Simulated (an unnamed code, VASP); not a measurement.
# CdPS3 (CdPS3 monolayer (from C2/m)): VASP beside the unnamed code, part 2 of 2

Wanted: the spread between two codes on one cell, functional and k mesh. Of the first pair: The structure shown is the start of the unnamed-code relaxation below; VASP solves that cell, so the two are compared at the walk's first step.

VASP 6.6.1 and the unnamed code.

So far: The structure; the unnamed code: relaxation, PBE; VASP: single point, PBE, start cell, pair 1.

## (4) Side by side

Known differences besides the potentials themselves: the unnamed code cuts the interaction across the vacuum, VASP repeats the sheet with a dipole correction (LDIPOL); the data sets hold 86 valence electrons in the unnamed code (on its default PAW (the set named soft_2) files) and 70 in VASP; the cutoff is 420 eV in the unnamed code and 400 eV in VASP. Total energies have different zeros and are not compared.

Forces (eV/Å; atoms numbered as in POSCAR):

```csv
atom,"unnamed code x, y, z","VASP x, y, z"
Cd1,"0.002, -0.001, 0.000","0.001, -0.001, 0.000"
Cd2,"-0.002, 0.001, 0.000","-0.001, 0.001, 0.000"
P3,"-0.009, -0.016, -0.149","-0.009, -0.016, -0.081"
P4,"0.009, 0.016, 0.149","0.009, 0.016, 0.081"
S5,"0.332, -0.002, 0.197","0.226, -0.002, 0.189"
S6,"-0.162, -0.280, 0.215","-0.109, -0.188, 0.208"
S7,"-0.168, 0.287, 0.197","-0.115, 0.195, 0.189"
S8,"0.168, -0.287, -0.197","0.115, -0.195, -0.189"
S9,"0.162, 0.280, -0.215","0.109, 0.188, -0.208"
S10,"-0.332, 0.002, -0.197","-0.226, 0.002, -0.189"
```

The forces differ by 51 meV/Å r.m.s., which is 37.8 % of the r.m.s. force of 0.134 eV/Å (both taken over all components). Where the cell holds vacuum, a pressure given here is an average over it and none of the material.

## (5) the unnamed code: relaxation, PBE

This run makes the geometry at which the two programs are then compared.

The structure compared here is the end of the unnamed-code relaxation.

This is the run of step 2 again, met here at its other cell.

## (6) VASP: single point, PBE, relaxed cell, pair 2

The same cell, functional, mesh and smearing now go to VASP, with its own data sets.

INCAR

```
SYSTEM = CdPS3
PREC = Accurate
ENCUT = 400
EDIFF = 1E-06
NELM = 120
ISMEAR = -1
SIGMA = 0.02
LREAL = .FALSE.
ALGO = Normal
GGA = PE
NBANDS = 45
LORBIT = 11
LWAVE = .FALSE.
LCHARG = .FALSE.
ISIF = 2
LDIPOL = .TRUE.
IDIPOL = 3
DIPOL = 0.5 0.5 0.448
LVHAR = .TRUE.
LASPH = .TRUE.
GGA_COMPAT = .FALSE.
EFERMI = MIDGAP
NELMDL = -8
KPAR = 2
```

POSCAR

```
CdPS3
1.0
    6.2949480638      0.0004464916      0.0000000000
   -3.1468940743      5.4519197546      0.0000000000
    0.0000000000      0.0000000000     30.5622004956
Cd P S
2 2 6
Direct
    0.3332965490      0.6667827510      0.4479569297
    0.6667827510      0.3332965490      0.4479569297
    0.9999141615      0.9999141615      0.4848518465
    0.0001651385      0.0001651385      0.4110620130
    0.3117697854      0.9997978994      0.5037462904
    0.6878831997      0.6878831997      0.5036741737
    0.9997978994      0.3117697854      0.5037462904
    0.0002814006      0.6883095146      0.3921675691
    0.3121961003      0.3121961003      0.3922396857
    0.6883095146      0.0002814006      0.3921675691
```

KPOINTS

```
Automatic mesh
0
Gamma
6 6 1
0 0 0
```

The projector-augmented-wave data sets are Cd, P and S (PBE family, release 64).

Command:

```
> mpirun -np 2 vasp_std
```

Numbers of over 12 decimals in the logs are rounded to 6 here.

Log:

```text
[... set-up lines as in an earlier step ...]
 entering main loop
       N       E                     dE             d eps       ncg     rms          rms(c)
DAV:   1     0.588287694851E+03    0.58829E+03   -0.20022E+04  1186   0.907E+02
DAV:   2     0.509420127664E+02   -0.53735E+03   -0.51833E+03  1719   0.227E+02
DAV:   3    -0.395784896013E+02   -0.90521E+02   -0.90045E+02  1356   0.101E+02
DAV:   4    -0.429565911579E+02   -0.33781E+01   -0.33546E+01  1519   0.220E+01
[...]
DAV:  23    -0.411500233293E+02   -0.39467E-05   -0.13048E-07   917   0.112E-03    0.387E-04
DAV:  24    -0.411500246545E+02   -0.13252E-05   -0.44347E-08   787   0.538E-04    0.327E-04
DAV:  25    -0.411500256442E+02   -0.98971E-06   -0.27836E-08   856   0.346E-04
   1 F= -.41150026E+02 E0= -.41150026E+02  d E =-.718692E-22
```

Hardware: 2 MPI ranks of Intel Xeon 6975P-C (Granite Rapids), shared host.

From OUTCAR (step 6):

```text
  Total       -0.6085188     -0.6160633     -0.2359430     -0.0065343      0.0103449      0.0059729
  in kB       -0.9294811     -0.9410050     -0.3603908     -0.0099808      0.0158013      0.0091233
  external PRESSURE =      -0.7436256 kB  Pullay stress =       0.0000000 kB

 POSITION                                       TOTAL-FORCE (eV/Angst)
 -----------------------------------------------------------------------------------
     -0.00021      3.63539     13.69055        -0.000035      0.000020      0.000000
      3.14851      1.81740     13.69055         0.000035     -0.000020      0.000000
      3.14778      5.45190     14.81814        -0.000495     -0.000857      0.065716
      0.00052      0.00090     12.56296         0.000495      0.000857     -0.065716
     -1.18368      5.45096     15.39560        -0.094926      0.001253     -0.008116
      2.16549      3.75059     15.39339         0.048541      0.084072     -0.006066
      5.31257      1.70019     15.39560         0.048545     -0.081584     -0.008116
     -2.16427      3.75261     11.98550        -0.048545      0.081584      0.008116
      0.98281      1.70221     11.98771        -0.048541     -0.084072      0.006066
      4.33199      0.00184     11.98550         0.094926     -0.001253      0.008116
 -----------------------------------------------------------------------------------
    total drift:                               -0.000002     -0.000004      0.000038

  FREE ENERGIE OF THE ION-ELECTRON SYSTEM (eV)
  ---------------------------------------------------
  free  energy   TOTEN  =       -41.1500256442 eV

  energy  without entropy=      -41.1500256442  energy(sigma->0) =      -41.15002564

[... 1 part as in an earlier step ...]

[... 2 further parts left out ...]
[key lines of the parts left out:]
E-fermi :  -3.3349
```

## (7) Differences

What differs besides the data sets and the points named for the pairs above, as far as they apply: the data sets hold 86 valence electrons in the unnamed code (on its default PAW (the set named soft_2) files) and 70 in VASP. Total energies have different zeros and are not compared.

Both answers:

| quantity | unnamed code | VASP | difference |
| --- | --- | --- | --- |
| gap on the k mesh (eV) | 1.896 | 1.922 | -0.026 |

Forces (eV/Å; atoms numbered as in POSCAR):

| atom | unnamed code x, y, z | VASP x, y, z |
| --- | --- | --- |
| Cd1 | 0.000, 0.000, 0.000 | 0.000, 0.000, 0.000 |
| Cd2 | 0.000, 0.000, 0.000 | 0.000, 0.000, 0.000 |
| P3 | -0.001, -0.001, 0.004 | 0.000, -0.001, 0.066 |
| P4 | 0.001, 0.001, -0.004 | 0.000, 0.001, -0.066 |
| S5 | 0.001, 0.001, -0.001 | -0.095, 0.001, -0.008 |
| S6 | 0.001, 0.001, 0.001 | 0.049, 0.084, -0.006 |
| S7 | 0.000, 0.002, -0.001 | 0.049, -0.082, -0.008 |
| S8 | 0.000, -0.002, 0.001 | -0.049, 0.082, 0.008 |
| S9 | -0.001, -0.001, -0.001 | -0.049, -0.084, 0.006 |
| S10 | -0.001, -0.001, 0.001 | 0.095, -0.001, 0.008 |

The forces differ by 46 meV/Å r.m.s., where the r.m.s. force is 0.001 eV/Å in the unnamed code and 0.046 eV/Å in VASP: the atoms lie near their places of rest in the unnamed code, so a percentage would say little (all taken over all components). A gap on the mesh is an upper bound, since the band edges may lie between its points. Where the cell holds vacuum, a pressure given here is an average over it and none of the material.

## (8) Summary of results

| Property | Result |
| --- | --- |
| r.m.s. force difference (single point, PBE, start cell, pair 1) | 51 meV/Å |
| r.m.s. force difference (single point, PBE, relaxed cell, pair 2) | 46 meV/Å |

In words: The r.m.s. force difference is 51 meV/Å (single point, PBE, start cell, pair 1), beyond the 12 meV/Å picked in this series as the mark of a large difference. The data sets hold unlike numbers of valence electrons (86 in the unnamed code and 70 in VASP), so part of the differences may come from the potentials. What causes the difference of the single point, PBE, start cell, pair 1 pair stays open here. What causes the difference of the single point, PBE, relaxed cell, pair 2 pair stays open here. How closely two codes agree says nothing of how well the functional describes the real material.

[Lines on the potential files, build, host, timing and source positions are cut from VASP's logs without a mark.]

[Logs are printed without paths, hosts, clocks, repeated set-up lines and the standing remarks that a program may print on its own settings, such as how far it seeks lower states.]

[Hosts, paths, dates, database ids (printed as entryN), source tags and the programs' standing remarks are cut or masked in the printed files.]

[VASP runs that did not converge can be left out without a line of their own.]
